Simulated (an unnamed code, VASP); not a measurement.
# MnSe in two plane-wave programs

One calculation is typed for both programs; each brings its own data sets and cutoff. How far apart do they land? The cell comes out of the VASP series on this material, whose earlier steps may have relaxed, scaled or displaced it; both programs get it as it stands.

Calculated with the unnamed code; plane waves, with VASP 6.6.1 beside it; relaxation of cell and atoms at r2SCAN.

## 1. The structure

It takes space group Fm-3m (No. 225, cubic). Conventional cell: a = 5.440 Å, b = 5.440 Å, c = 5.440 Å, α = 90.00°, β = 90.00°, γ = 90.00°. Nearest to Mn lie 6 Se at 2.72 Å. Nearest to Se lie 6 Mn at 2.72 Å. Farther neighbours and most contacts between anions are not listed.

As a file:

```
Mn Se
1.0
     0.00000    2.72000    2.72000
     2.72000    0.00000    2.72000
     5.44000    5.44000    0.00000
Mn Se
2 2
Direct
  0.00000 0.00000 0.00000
  0.00000 0.00000 0.50000
  0.50000 0.50000 0.25000
  0.50000 0.50000 0.75000
```

## 2. VASP: relaxation of cell and atoms, r2SCAN

The relaxed volume is the usual yardstick between codes: its relative difference is about their pressure difference at one cell divided by the bulk modulus.

Lines of VASP's logs that name or quote its potential files are left out.

The input, INCAR:

```
SYSTEM = MnSe
PREC = Accurate
ENCUT = 400
EDIFF = 1E-06
NELM = 100
ISMEAR = 0
SIGMA = 0.05
LREAL = .FALSE.
ALGO = Normal
METAGGA = R2SCAN
LASPH = .TRUE.
NBANDS = 27
ISPIN = 2
MAGMOM = 4.37 -4.37 0 0
LMAXMIX = 4
LORBIT = 11
LWAVE = .FALSE.
LCHARG = .FALSE.
KPAR = 4
IBRION = 2
NSW = 60
ISIF = 3
EDIFFG = -0.01
```

The input, POSCAR:

```
MnSe
1.0
    0.0000000000      2.7200000000      2.7200000000
    2.7200000000      0.0000000000      2.7200000000
    5.4400000000      5.4400000000      0.0000000000
Mn Se
2 2
Direct
    0.0000000000      0.0000000000      0.0000000000
    0.0000000000      0.0000000000      0.5000000000
    0.5000000000      0.5000000000      0.2500000000
    0.5000000000      0.5000000000      0.7500000000
```

The input, KPOINTS:

```
Automatic mesh
0
Gamma
7 7 7
0 0 0
```

The projector-augmented-wave data sets are Mn_pv and Se (PBE family, release 64).

Run with:

```console
$ mpirun -np 4 vasp_std
```

Numbers of over 12 decimals in the logs are rounded to 6 here.

What it wrote:

```text
[banner, memory and clock lines left out]
running    4 mpi-ranks, on    1 nodes
 distrk:  each k-point on    1 cores,    4 groups
 distr:  one band on    1 cores,    1 groups

 POSCAR found type information on POSCAR MnSe
 POSCAR found :  2 types and       4 ions
|                                                                             |
|               ----> ADVICE to this user running VASP <----                  |
|                                                                             |
|     You enforced a specific xc type in the INCAR file but a different       |
|     [... a line on the potential file left out ...]
|     I HOPE YOU KNOW WHAT YOU ARE DOING!                                     |
|                                                                             |

 LDA part: xc-table for (None), standard interpolation
 POSCAR, INCAR and KPOINTS ok, starting setup
 FFT: planning ... GRIDC
 FFT: planning ... GRID_SOFT
 FFT: planning ... GRID
 WAVECAR not read
 entering main loop
       N       E                     dE             d eps       ncg     rms          rms(c)
DAV:   1     0.287424232475E+03    0.28742E+03   -0.18925E+04  5432   0.125E+03
DAV:   2    -0.454622529605E+02   -0.33289E+03   -0.32214E+03  4851   0.373E+02
DAV:   3    -0.691938740568E+02   -0.23732E+02   -0.23245E+02  5709   0.103E+02
DAV:   4    -0.697675342952E+02   -0.57366E+00   -0.57216E+00  5349   0.159E+01
DAV:   5    -0.697755950278E+02   -0.80607E-02   -0.80592E-02  5626   0.222E+00    0.128E+01
DAV:   6    -0.615958786270E+02    0.81797E+01   -0.23246E+01  5437   0.491E+01    0.159E+01
DAV:   7    -0.619188284105E+02   -0.32295E+00   -0.18597E+00  4919   0.111E+01    0.921E+00
DAV:   8    -0.618789062716E+02    0.39922E-01   -0.26332E-01  5783   0.619E+00    0.531E+00
DAV:   9    -0.618856859992E+02   -0.67797E-02   -0.13030E-01  5034   0.343E+00    0.774E-01
DAV:  10    -0.618862474930E+02   -0.56149E-03   -0.23760E-02  5176   0.166E+00    0.221E-01
DAV:  11    -0.618868421593E+02   -0.59467E-03   -0.22212E-03  5683   0.339E-01    0.113E-01
DAV:  12    -0.618871230684E+02   -0.28091E-03   -0.43901E-04  5093   0.193E-01    0.473E-02
DAV:  13    -0.618872786568E+02   -0.15559E-03   -0.12466E-04  5264   0.637E-02    0.316E-02
DAV:  14    -0.618872725024E+02    0.61544E-05   -0.40939E-06  5112   0.141E-02    0.203E-02
DAV:  15    -0.618872667430E+02    0.57594E-05   -0.10203E-05  5088   0.185E-02    0.841E-03
DAV:  16    -0.618872682501E+02   -0.15070E-05   -0.92068E-07  3455   0.102E-02    0.254E-03
DAV:  17    -0.618872669188E+02    0.13313E-05   -0.13467E-07  2667   0.271E-03    0.983E-04
DAV:  18    -0.618872659338E+02    0.98500E-06   -0.16203E-08  2655   0.916E-04
   1 F= -.61887266E+02 E0= -.61887266E+02  d E =-.618873E+02  mag=     0.0000
[...]
2 F= -.61892479E+02 E0= -.61892479E+02  d E =-.521329E-02  mag=    -0.0000
[...]
3 F= -.61892681E+02 E0= -.61892681E+02  d E =-.541502E-02  mag=     0.0000
 curvature:  -0.37 expect dE=-0.432E-04 dE for cont linesearch -0.209E-04
 ZBRENT: interpolating
 opt :   0.7759  next Energy=   -61.892703 (dE=-0.544E-02)
 bond charge predicted
       N       E                     dE             d eps       ncg     rms          rms(c)
DAV:   1    -0.618932688923E+02   -0.58849E-03   -0.11211E-02  5121   0.130E+00    0.241E-01
DAV:   2    -0.618928460593E+02    0.42283E-03   -0.20473E-03  5196   0.636E-01    0.211E-01
DAV:   3    -0.618926676877E+02    0.17837E-03   -0.12314E-04  4933   0.724E-02    0.480E-02
DAV:   4    -0.618926242431E+02    0.43445E-04   -0.30620E-05  5295   0.453E-02    0.278E-02
DAV:   5    -0.618926381878E+02   -0.13945E-04   -0.23740E-05  4966   0.256E-02    0.125E-02
DAV:   6    -0.618926384429E+02   -0.25517E-06   -0.22391E-06  3245   0.149E-02
   4 F= -.61892638E+02 E0= -.61892638E+02  d E =-.537251E-02  mag=     0.0000
 curvature:  -0.39 expect dE=-0.272E-04 dE for cont linesearch -0.850E-05
 trial: gam=-0.03690 g(F)=  0.416E-59 g(S)=  0.701E-04 ort = 0.512E-03 (trialstep = 0.955E+00)
 search vector abs. value=  0.486E-04
 reached required accuracy - stopping structural energy minimisation
```

OUTCAR, selected parts (step 2):

```text
ion  position               nearest neighbor table
   1  0.000  0.000  0.000-   4 2.72   3 2.72   4 2.72   3 2.72   4 2.72   3 2.72
   2  0.000  0.000  0.500-   3 2.72   3 2.72   4 2.72   3 2.72   4 2.72   4 2.72
   3  0.500  0.500  0.250-   1 2.72   1 2.72   2 2.72   1 2.72   2 2.72   2 2.72
   4  0.500  0.500  0.750-   2 2.72   1 2.72   2 2.72   1 2.72   2 2.72   1 2.72

  LATTYP: Found a trigonal (rhomboedric) cell.
 ALAT       =     6.6626121004
 COS(alpha) =     0.8333333333

 Subroutine GETGRP returns: Found 12 space group operations
 (whereof 12 operations were pure point group operations)

The static configuration has the point symmetry D_3d.

 Found     44 irreducible k-points:

   k-points           NKPTS =     44   k-points in BZ     NKDIM =     44   number of bands    NBANDS=     27

   dimension x,y,z NGX =    28 NGY =   28 NGZ =   50
   dimension x,y,z NGXF=    56 NGYF=   56 NGZF=  100

   ENCUT  =  400.0 eV  29.40 Ry    5.42 a.u.   6.27  6.27 12.55*2*pi/ulx,y,z

   NELECT =      38.0000    total number of electrons

 k-points in reciprocal lattice and weights: Automatic mesh
   0.00000000  0.00000000  0.00000000       0.003
   0.14285714  0.00000000  0.00000000       0.017
   0.28571429  0.00000000  0.00000000       0.017
   0.42857143  0.00000000  0.00000000       0.017
   0.14285714  0.14285714  0.00000000       0.017
   0.28571429  0.14285714  0.00000000       0.035
   0.42857143  0.14285714  0.00000000       0.035
  -0.42857143  0.14285714  0.00000000       0.035
  -0.28571429  0.14285714  0.00000000       0.035
[...]
0.00000000  0.00000000  0.42857143       0.006
   0.42857143  0.00000000  0.42857143       0.017

 average (electrostatic) potential at core
       1 -74.7545       2 -74.7545       3 -56.9744       4 -56.9744

 E-fermi :   5.4562

 spin component 1
 k-point     1 :       0.0000    0.0000    0.0000
  band No.  band energies     occupation
    ...
     15       4.0706      1.00000
     16       4.0706      1.00000
     17       4.2712      1.00000
     18       4.2712      1.00000
     19       4.2843      1.00000
     20       7.3090      0.00000
     21       7.3097      0.00000
     22       7.3658      0.00000
     23       8.0762      0.00000
     24       8.6082      0.00000
    ...

 k-point     2 :       0.1429    0.0000    0.0000
  band No.  band energies     occupation
    ...
     15       2.9689      1.00000
     16       3.2735      1.00000
     17       3.4848      1.00000
     18       4.6924      1.00000
     19       4.7237      1.00000
     20       7.2037      0.00000
     21       7.4373      0.00000
     22       7.5200      0.00000
     23       8.1059      0.00000
     24       8.1125      0.00000
    ...

 k-point     3 :       0.2857    0.0000    0.0000
  band No.  band energies     occupation
    ...
     15       2.1856      1.00000
     16       2.5498      1.00000
     17       2.9935      1.00000
     18       4.6093      1.00000
     19       4.7193      1.00000
     20       6.9691      0.00000
     21       7.6043      0.00000
     22       7.7088      0.00000
     23       8.1786      0.00000
     24       8.2321      0.00000
    ...

 k-point     4 :       0.4286    0.0000    0.0000
  band No.  band energies     occupation
    ...
     15       2.3434      1.00000
     16       2.4355      1.00000
     17       2.6120      1.00000
     18       4.2928      1.00000
     19       4.5855      1.00000
     20       6.7741      0.00000
     21       7.3043      0.00000
     22       7.8567      0.00000
     23       7.9257      0.00000
     24       8.6984      0.00000
    ...

 k-point     5 :       0.1429    0.1429    0.0000
  band No.  band energies     occupation
    ...
     15       2.6132      1.00000
     16       3.8862      1.00000
     17       3.9127      1.00000
     18       4.1146      1.00000
     19       4.1857      1.00000
     20       7.2290      0.00000
     21       7.3164      0.00000
     22       7.5231      0.00000
     23       7.8543      0.00000
     24       8.5356      0.00000
    ...

 k-point     6 :       0.2857    0.1429    0.0000
  band No.  band energies     occupation
    ...
     15       2.4285      1.00000
     16       2.8368      1.00000
     17       3.2680      1.00000
     18       4.1322      1.00000
     19       4.3940      1.00000
     20       7.1933      0.00000
     21       7.3954      0.00000
     22       7.7237      0.00000
     23       7.9174      0.00000
     24       8.1748      0.00000
    ...

  Total       -0.0222056     -0.0222056     -0.0222056     -0.0268848      0.0268848      0.0268848
  in kB       -0.4491887     -0.4491887     -0.4491887     -0.5438442      0.5438442      0.5438442
  external PRESSURE =      -0.4491887 kB  Pullay stress =       0.0000000 kB

  energy-cutoff  :      400.00
  volume of cell :       79.20
      direct lattice vectors                 reciprocal lattice vectors
     0.000000000  2.706044266  2.706044266    -0.184817112  0.184725992  0.184817112
     2.706044266  0.000000000  2.706044266     0.184725992 -0.184817112  0.184817112
     5.409421532  5.409421532  0.002667001     0.092454116  0.092454116 -0.092454116

 POSITION                                       TOTAL-FORCE (eV/Angst)
 -----------------------------------------------------------------------------------
      0.00000      0.00000      0.00000         0.000000      0.000000      0.000000
      2.70471      2.70471      0.00133         0.000000      0.000000     -0.000000
      2.70538      2.70538      2.70671        -0.000000     -0.000000      0.000000
      5.41009      5.41009      2.70804        -0.000000     -0.000000     -0.000000
 -----------------------------------------------------------------------------------
    total drift:                                0.000000      0.000000      0.000000

  FREE ENERGIE OF THE ION-ELECTRON SYSTEM (eV)
  ---------------------------------------------------
  free  energy   TOTEN  =       -61.8926384429 eV

  energy  without entropy=      -61.8926384429  energy(sigma->0) =      -61.89263844

 reached required accuracy - stopping structural energy minimisation

 total charge
# of ion       s       p       d       tot
------------------------------------------
    1        0.220   6.151   4.929  11.300
    2        0.220   6.151   4.929  11.300
    3        1.437   2.505   0.029   3.971
    4        1.437   2.505   0.029   3.971
--------------------------------------------------
tot          3.313  17.313   9.917  30.543

 magnetization (x)
# of ion       s       p       d       tot
------------------------------------------
    1        0.021   0.015   4.319   4.355
    2       -0.021  -0.015  -4.319  -4.355
    3        0.000   0.000   0.000   0.000
    4        0.000   0.000   0.000   0.000
--------------------------------------------------
tot          0.000   0.000   0.000   0.000

[... 1 further part left out ...]
```

The magnetic state follows from one typed start and may not be the lowest. The gap is read on the k-mesh alone, so it is an upper bound where the band edges lie off the mesh. The PAW data sets were made with PBE, which is usual practice but a small mismatch for other functionals. The run keeps the 12 symmetry operations of its start, so it cannot find a distortion of lower symmetry.

(Continued in part 2 of 2.)

[Lines on the potential files, build, host, timing and source positions are cut from VASP's logs without a mark.]

[Logs are printed without paths, hosts, clocks, repeated set-up lines and the standing remarks that a program may print on its own settings, such as how far it seeks lower states.]

[Hosts, paths, dates, database ids (printed as entryN), source tags and the programs' standing remarks are cut or masked in the printed files.]
